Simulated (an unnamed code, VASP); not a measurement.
# Cross-check of AlP between VASP and the unnamed code

Wanted: the spread between two codes on one cell, functional and k mesh. The cell is taken from a series of runs on this material, whose earlier steps may have relaxed, scaled, displaced or heated it; both programs get it as it stands. Other levels of theory on this material are compared in a session of their own.

Main program and level: unnamed code; plane waves, with VASP 6.6.1 beside it; PBE.

**1. Set-up**

It takes space group F-43m (No. 216, cubic). The conventional cell has a = 5.507 Å, b = 5.507 Å, c = 5.507 Å, α = 90.00°, β = 90.00°, γ = 90.00°. Nearest to Al lie 4 P at 2.38 Å. P has 4 Al at 2.38 Å nearest. Farther neighbours are not listed.

As a file:

```xyz
2
Lattice="0.0000 2.7537 2.7537 2.7537 0.0000 2.7537 2.7537 2.7537 0.0000" Properties=species:S:1:pos:R:3 pbc="T T T"
Al    0.0000    0.0000    0.0000
P     1.3769    1.3769    1.3769
```

**2. VASP: dielectric response, PBE**

The response to a field tests empty states and converges slowly with the mesh.

Lines of VASP's logs that name or quote its potential files are left out.

File INCAR:

```
SYSTEM = AlP
PREC = Accurate
ENCUT = 400
EDIFF = 1E-08
NELM = 120
ISMEAR = 0
SIGMA = 0.01
LREAL = .FALSE.
ALGO = Normal
GGA = PE
NBANDS = 10
LORBIT = 11
LWAVE = .FALSE.
LCHARG = .FALSE.
ISIF = 2
LEPSILON = .TRUE.
LASPH = .TRUE.
GGA_COMPAT = .FALSE.
EFERMI = MIDGAP
KPAR = 2
```

File POSCAR:

```
AlP
1.0
    0.0000000000      2.7537399732      2.7537399732
    2.7537399732      0.0000000000      2.7537399732
    2.7537399732      2.7537399732      0.0000000000
Al P
1 1
Direct
    0.0000000000      0.0000000000      0.0000000000
    0.2500000000      0.2500000000      0.2500000000
```

File KPOINTS:

```
Automatic mesh
0
Gamma
8 8 8
0 0 0
```

Potentials, in the order of the species: Al and P (PBE family, release 64).

Run with:

```
mpirun -np 2 vasp_std
```

Numbers of over 12 decimals in the logs are rounded to 6 here.

What it wrote:

```text
[banner, memory and clock lines left out]
running    2 mpi-ranks, on    1 nodes
 distrk:  each k-point on    1 cores,    2 groups
 distr:  one band on    1 cores,    1 groups

 POSCAR found type information on POSCAR AlP
 POSCAR found :  2 types and       2 ions
 LDA part: xc-table for (Slater+PW92), standard interpolation
 POSCAR, INCAR and KPOINTS ok, starting setup
 FFT: planning ... GRIDC
 FFT: planning ... GRID_SOFT
 FFT: planning ... GRID
 WAVECAR not read
 entering main loop
       N       E                     dE             d eps       ncg     rms          rms(c)
DAV:   1     0.806177978688E+01    0.80618E+01   -0.26246E+03   580   0.477E+02
DAV:   2    -0.100350554625E+02   -0.18097E+02   -0.17575E+02   776   0.810E+01
DAV:   3    -0.107129241743E+02   -0.67787E+00   -0.67695E+00   740   0.158E+01
DAV:   4    -0.107178903899E+02   -0.49662E-02   -0.49656E-02   722   0.160E+00
DAV:   5    -0.107179685595E+02   -0.78170E-04   -0.78169E-04   722   0.189E-01    0.441E+00
DAV:   6    -0.104158028512E+02    0.30217E+00   -0.65654E-01   624   0.320E+00    0.279E+00
DAV:   7    -0.103758281619E+02    0.39975E-01   -0.21617E-01   732   0.202E+00    0.142E+00
DAV:   8    -0.103762657864E+02   -0.43762E-03   -0.15202E-02   658   0.644E-01    0.237E-01
DAV:   9    -0.103761996969E+02    0.66090E-04   -0.70274E-04   652   0.156E-01    0.991E-02
DAV:  10    -0.103763742752E+02   -0.17458E-03   -0.27823E-04   632   0.946E-02    0.156E-02
DAV:  11    -0.103763756385E+02   -0.13633E-05   -0.30424E-05   778   0.246E-02    0.880E-03
DAV:  12    -0.103763763706E+02   -0.73211E-06   -0.14483E-06   658   0.792E-03    0.449E-03
DAV:  13    -0.103763767374E+02   -0.36682E-06   -0.67338E-07   630   0.403E-03    0.185E-03
DAV:  14    -0.103763766948E+02    0.42611E-07   -0.22496E-08   674   0.857E-04    0.120E-03
DAV:  15    -0.103763766744E+02    0.20449E-07   -0.37400E-09   336   0.325E-04    0.361E-04
DAV:  16    -0.103763766687E+02    0.56348E-08   -0.84140E-10   304   0.161E-04
   1 F= -.10376377E+02 E0= -.10376377E+02  d E =0.000000E+00
 Linear response reoptimize wavefunctions to high precision
DAV:   1    -0.103763766687E+02    0.43769E-10   -0.99305E-11   384   0.644E-05
 Linear response G [H, r] |phi>, progress :
  Direction:   1
       N       E                     dE             d eps       ncg     rms
RMM:   1    -0.445059257749E+02   -0.44506E+02   -0.32330E+01  1479   0.442E+01
RMM:   2    -0.325054512963E+02    0.12000E+02   -0.42335E+00   961   0.123E+01
RMM:   3    -0.324945982781E+02    0.10853E-01   -0.10061E-01   968   0.212E+00
RMM:   4    -0.324954381094E+02   -0.83983E-03   -0.10497E-03  1003   0.342E-01
RMM:   5    -0.324955720957E+02   -0.13399E-03    0.17424E-04  1004   0.635E-02
RMM:   6    -0.324955970114E+02   -0.24916E-04    0.30015E-05  1032   0.138E-02
RMM:   7    -0.324956000090E+02   -0.29976E-05    0.39219E-06  1032   0.311E-03
RMM:   8    -0.324956005335E+02   -0.52451E-06   -0.12914E-05  1081   0.801E-04
RMM:   9    -0.324956006940E+02   -0.16051E-06   -0.15720E-06   923   0.229E-04
RMM:  10    -0.324956007082E+02   -0.14173E-07   -0.10648E-07   703   0.921E-05
RMM:  11    -0.324956007081E+02    0.90139E-10    0.68211E-08   552   0.626E-05
 Linear response G [H, r] |phi>, progress :
  Direction:   2
       N       E                     dE             d eps       ncg     rms
RMM:   1    -0.435201061489E+02   -0.43520E+02   -0.52516E+01  1454   0.427E+01
RMM:   2    -0.334170362857E+02    0.10103E+02   -0.33053E+00   961   0.114E+01
RMM:   3    -0.334272793187E+02   -0.10243E-01   -0.73944E-02   969   0.190E+00
RMM:   4    -0.334284001497E+02   -0.11208E-02   -0.77607E-04  1001   0.315E-01
RMM:   5    -0.334285263505E+02   -0.12620E-03    0.18187E-04  1010   0.592E-02
RMM:   6    -0.334285506455E+02   -0.24295E-04    0.30568E-05  1041   0.128E-02
RMM:   7    -0.334285535886E+02   -0.29431E-05    0.73849E-06  1027   0.288E-03
RMM:   8    -0.334285542554E+02   -0.66675E-06    0.55471E-06  1082   0.733E-04
RMM:   9    -0.334285542452E+02    0.10182E-07    0.56572E-06   921   0.214E-04
RMM:  10    -0.334285542241E+02    0.21087E-07    0.11443E-06   686   0.892E-05
RMM:  11    -0.334285542247E+02   -0.55068E-09    0.52569E-06   548   0.645E-05
RMM:  12    -0.334285542249E+02   -0.23707E-09    0.10896E-07   473   0.606E-05
RMM:  13    -0.334285542250E+02   -0.70663E-10   -0.36641E-06   407   0.597E-05
RMM:  14    -0.334285542248E+02    0.20321E-09   -0.12600E-06   368   0.596E-05
 Linear response G [H, r] |phi>, progress :
  Direction:   3
       N       E                     dE             d eps       ncg     rms
RMM:   1    -0.244346907189E+02   -0.24435E+02    0.14025E+02  1401   0.419E+01
RMM:   2    -0.208441100040E+02    0.35906E+01   -0.37647E+00   937   0.109E+01
RMM:   3    -0.208095449067E+02    0.34565E-01   -0.12615E-01   942   0.204E+00
RMM:   4    -0.208086446570E+02    0.90025E-03   -0.25876E-03   984   0.339E-01
RMM:   5    -0.208086729260E+02   -0.28269E-04   -0.11634E-04   995   0.649E-02
RMM:   6    -0.208086747376E+02   -0.18116E-05   -0.36927E-06  1026   0.148E-02
RMM:   7    -0.208086748525E+02   -0.11487E-06    0.12188E-05  1034   0.333E-03
RMM:   8    -0.208086748575E+02   -0.49603E-08    0.35083E-07  1028   0.894E-04
RMM:   9    -0.208086748633E+02   -0.58361E-08   -0.26372E-06   904   0.254E-04
[...]
RMM:   1    -0.110095343378E+01   -0.11010E+01   -0.46521E+00  1316   0.362E+00
RMM:   2    -0.113646585681E+01   -0.35512E-01   -0.16537E-02   956   0.731E-01
RMM:   3    -0.113666708408E+01   -0.20123E-03   -0.28720E-04   951   0.847E-02
RMM:   4    -0.113666949438E+01   -0.24103E-05   -0.52615E-06   991   0.135E-02
RMM:   5    -0.113666954796E+01   -0.53579E-07   -0.13923E-07   987   0.216E-03
RMM:   6    -0.113666954969E+01   -0.17344E-08   -0.72952E-09   987   0.441E-04
 change of polarisation eV/A/(eV/A) component  1 :     2.273     1.233     0.231
 dielectric tensor                  component  1 :    10.850     5.342     1.002
 Linear response to external field (no local field effect), progress :
  Direction:   2
       N       E                     dE             d eps       ncg     rms          rms(c)
RMM:   1    -0.111876556734E+01   -0.11188E+01   -0.47005E+00  1316   0.363E+00
RMM:   2    -0.115491530642E+01   -0.36150E-01   -0.17628E-02   967   0.747E-01
RMM:   3    -0.115512940293E+01   -0.21410E-03   -0.30153E-04   951   0.873E-02
RMM:   4    -0.115513184400E+01   -0.24411E-05   -0.55032E-06   990   0.138E-02
RMM:   5    -0.115513190469E+01   -0.60694E-07   -0.13975E-07   985   0.221E-03
RMM:   6    -0.115513190690E+01   -0.22113E-08   -0.51861E-09   981   0.448E-04
 change of polarisation eV/A/(eV/A) component  2 :     1.233     2.310    -0.265
 dielectric tensor                  component  2 :     5.343    11.010    -1.148
 Linear response to external field (no local field effect), progress :
  Direction:   3
       N       E                     dE             d eps       ncg     rms          rms(c)
RMM:   1    -0.464252263304E+00   -0.46425E+00   -0.17327E+00  1304   0.271E+00
RMM:   2    -0.474348947599E+00   -0.10097E-01   -0.74664E-03   947   0.534E-01
RMM:   3    -0.474447090177E+00   -0.98143E-04   -0.13506E-04   943   0.664E-02
RMM:   4    -0.474448200621E+00   -0.11104E-05   -0.26442E-06   974   0.104E-02
RMM:   5    -0.474448226288E+00   -0.25668E-07   -0.80925E-08   976   0.176E-03
RMM:   6    -0.474448226838E+00   -0.54980E-09   -0.56349E-09   974   0.354E-04
 change of polarisation eV/A/(eV/A) component  3 :     0.231    -0.265     0.949
 dielectric tensor                  component  3 :     1.000    -1.147     5.111
 Linear response to external field, progress :
  Direction:   1
       N       E                     dE             d eps       ncg     rms          rms(c)
RMM:   1    -0.894885942368E+00   -0.89489E+00   -0.36974E+00  4314   0.332E+00
RMM:   2    -0.921910967135E+00   -0.27025E-01   -0.13815E-02  3107   0.666E-01    0.146E+00
RMM:   3    -0.873370400920E+00    0.48541E-01   -0.43026E-02  3063   0.931E-01    0.778E-01
RMM:   4    -0.904923215933E+00   -0.31553E-01   -0.29396E-02  3129   0.814E-01    0.231E-01
RMM:   5    -0.931296390220E+00   -0.26373E-01   -0.14123E-03  3070   0.241E-01    0.592E-02
RMM:   6    -0.931502430530E+00   -0.20604E-03   -0.46520E-05  3221   0.365E-02    0.381E-02
RMM:   7    -0.932812477508E+00   -0.13100E-02   -0.29139E-05  3077   0.327E-02    0.539E-03
RMM:   8    -0.932846990318E+00   -0.34513E-04   -0.90144E-07  3333   0.410E-03    0.808E-04
RMM:   9    -0.932897902984E+00   -0.50913E-04   -0.25473E-07  3161   0.254E-03    0.113E-03
RMM:  10    -0.932894102264E+00    0.38007E-05   -0.57757E-08  3401   0.487E-04    0.331E-04
RMM:  11    -0.932891604109E+00    0.24982E-05   -0.60274E-08  3170   0.204E-04    0.516E-05
RMM:  12    -0.932893422980E+00   -0.18189E-05   -0.71731E-08  2461   0.534E-05    0.527E-06
 change of polarisation eV/A/(eV/A) component  1 :     1.698     0.521     0.291
 dielectric tensor                  component  1 :     8.355     2.258     1.259
 Linear response to external field, progress :
  Direction:   2
       N       E                     dE             d eps       ncg     rms          rms(c)
RMM:   1    -0.894894089176E+00   -0.89489E+00   -0.36975E+00  4316   0.332E+00
RMM:   2    -0.921910954172E+00   -0.27017E-01   -0.13814E-02  3107   0.666E-01    0.146E+00
RMM:   3    -0.873370122868E+00    0.48541E-01   -0.43027E-02  3063   0.931E-01    0.778E-01
RMM:   4    -0.904923227727E+00   -0.31553E-01   -0.29395E-02  3129   0.814E-01    0.231E-01
RMM:   5    -0.931297021106E+00   -0.26374E-01   -0.14123E-03  3073   0.241E-01    0.592E-02
RMM:   6    -0.931502576230E+00   -0.20556E-03   -0.46499E-05  3222   0.365E-02    0.381E-02
RMM:   7    -0.932812568572E+00   -0.13100E-02   -0.29176E-05  3079   0.327E-02    0.539E-03
RMM:   8    -0.932847144978E+00   -0.34576E-04   -0.90284E-07  3347   0.410E-03    0.809E-04
RMM:   9    -0.932898080832E+00   -0.50936E-04   -0.25202E-07  3163   0.255E-03    0.113E-03
RMM:  10    -0.932894270249E+00    0.38106E-05   -0.41244E-08  3405   0.487E-04    0.331E-04
RMM:  11    -0.932891781085E+00    0.24892E-05   -0.24826E-08  3169   0.204E-04    0.519E-05
RMM:  12    -0.932893598601E+00   -0.18175E-05    0.57464E-08  2453   0.532E-05    0.529E-06
 change of polarisation eV/A/(eV/A) component  2 :     0.496     1.698     0.276
 dielectric tensor                  component  2 :     2.149     8.355     1.196
 Linear response to external field, progress :
  Direction:   3
       N       E                     dE             d eps       ncg     rms          rms(c)
RMM:   1    -0.894883148959E+00   -0.89488E+00   -0.36974E+00  4314   0.332E+00
RMM:   2    -0.921910927278E+00   -0.27028E-01   -0.13814E-02  3107   0.666E-01    0.146E+00
RMM:   3    -0.873370065209E+00    0.48541E-01   -0.43022E-02  3063   0.931E-01    0.778E-01
RMM:   4    -0.904923081717E+00   -0.31553E-01   -0.29392E-02  3129   0.814E-01    0.231E-01
RMM:   5    -0.931296407589E+00   -0.26373E-01   -0.14123E-03  3073   0.241E-01    0.592E-02
RMM:   6    -0.931502590731E+00   -0.20618E-03   -0.46499E-05  3220   0.365E-02    0.381E-02
RMM:   7    -0.932812637751E+00   -0.13100E-02   -0.29167E-05  3080   0.327E-02    0.539E-03
RMM:   8    -0.932847161081E+00   -0.34523E-04   -0.90348E-07  3346   0.410E-03    0.808E-04
RMM:   9    -0.932898057460E+00   -0.50896E-04   -0.24185E-07  3162   0.255E-03    0.113E-03
RMM:  10    -0.932894255508E+00    0.38020E-05    0.21977E-08  3394   0.487E-04    0.331E-04
RMM:  11    -0.932891767677E+00    0.24878E-05    0.12800E-07  3167   0.204E-04    0.519E-05
RMM:  12    -0.932893584181E+00   -0.18165E-05    0.46263E-08  2460   0.533E-05    0.527E-06
 change of polarisation eV/A/(eV/A) component  3 :     0.395     0.417     1.698
 dielectric tensor                  component  3 :     1.710     1.807     8.355
 Born effective charges drift removed
```

OUTCAR, selected parts (step 2):

```text
ion  position               nearest neighbor table
   1  0.000  0.000  0.000-   2 2.38   2 2.38   2 2.38   2 2.38
   2  0.250  0.250  0.250-   1 2.38   1 2.38   1 2.38   1 2.38

  LATTYP: Found a face centered cubic cell.
 ALAT       =     5.5074799464

 Subroutine GETGRP returns: Found 24 space group operations
 (whereof 24 operations were pure point group operations)

The static configuration has the point symmetry T_d .

 Found     29 irreducible k-points:

   k-points           NKPTS =     29   k-points in BZ     NKDIM =     29   number of bands    NBANDS=     10

   dimension x,y,z NGX =    28 NGY =   28 NGZ =   28
   dimension x,y,z NGXF=    56 NGYF=   56 NGZF=   56

   ENCUT  =  400.0 eV  29.40 Ry    5.42 a.u.   6.35  6.35  6.35*2*pi/ulx,y,z

   NELECT =       8.0000    total number of electrons

 k-points in reciprocal lattice and weights: Automatic mesh
   0.00000000  0.00000000  0.00000000       0.002
   0.12500000  0.00000000  0.00000000       0.016
   0.25000000  0.00000000  0.00000000       0.016
   0.37500000  0.00000000  0.00000000       0.016
   0.50000000  0.00000000  0.00000000       0.008
   0.12500000  0.12500000  0.00000000       0.012
   0.25000000  0.12500000  0.00000000       0.047
   0.37500000  0.12500000  0.00000000       0.047
   0.50000000  0.12500000  0.00000000       0.047
[...]
-0.37500000  0.50000000  0.12500000       0.023
  -0.25000000  0.50000000  0.25000000       0.012

 average (electrostatic) potential at core
       1 -75.3368       2 -82.8199

  Total       -0.0202741     -0.0202741     -0.0202741     -0.0000000      0.0000000     -0.0000000
  in kB       -0.7777757     -0.7777757     -0.7777757     -0.0000000      0.0000000     -0.0000000
  external PRESSURE =      -0.7777757 kB  Pullay stress =       0.0000000 kB

  energy-cutoff  :      400.00
  volume of cell :       41.76
      direct lattice vectors                 reciprocal lattice vectors
     0.000000000  2.753739973  2.753739973    -0.181571247  0.181571247  0.181571247
     2.753739973  0.000000000  2.753739973     0.181571247 -0.181571247  0.181571247
     2.753739973  2.753739973  0.000000000     0.181571247  0.181571247 -0.181571247

 POSITION                                       TOTAL-FORCE (eV/Angst)
 -----------------------------------------------------------------------------------
      0.00000      0.00000      0.00000        -0.000000     -0.000000     -0.000000
      1.37687      1.37687      1.37687         0.000000      0.000000      0.000000
 -----------------------------------------------------------------------------------
    total drift:                               -0.000000     -0.000000     -0.000000

 MACROSCOPIC STATIC DIELECTRIC TENSOR (including local field effects in DFT)
 ------------------------------------------------------
           8.355034     0.000000    -0.000000
           0.000000     8.355034     0.000000
           0.000000     0.000000     8.355034
 ------------------------------------------------------

 PIEZOELECTRIC TENSOR (including local field effects)  for field in x, y, z        (C/m^2)
          XX          YY          ZZ          XY          YZ          ZX
  --------------------------------------------------------------------------------
  x     0.00000    -0.00000    -0.00000     0.00000    -0.68606     0.00000
  y    -0.00000     0.00000    -0.00000     0.00000     0.00000    -0.68606
  z     0.00000     0.00000     0.00000    -0.68606     0.00000     0.00000

 BORN EFFECTIVE CHARGES (including local field effects) (in |e|, cummulative output)
 ---------------------------------------------------------------------------------
 ion    1
    1     2.26075     0.00000     0.00000
    2    -0.00000     2.26075     0.00000
    3     0.00000    -0.00000     2.26075
 ion    2
    1    -2.26075     0.00000    -0.00000
    2     0.00000    -2.26075     0.00000
    3    -0.00000     0.00000    -2.26075
```

(Continued in part 2 of 2.)

[Lines on the potential files, build, host, timing and source positions are cut from VASP's logs without a mark.]

[Logs are printed without paths, hosts, clocks, repeated set-up lines and the standing remarks that a program may print on its own settings, such as how far it seeks lower states.]

[Hosts, paths, dates, database ids (printed as entryN), source tags and the programs' standing remarks are cut or masked in the printed files.]

[VASP runs that did not converge can be left out without a line of their own.]
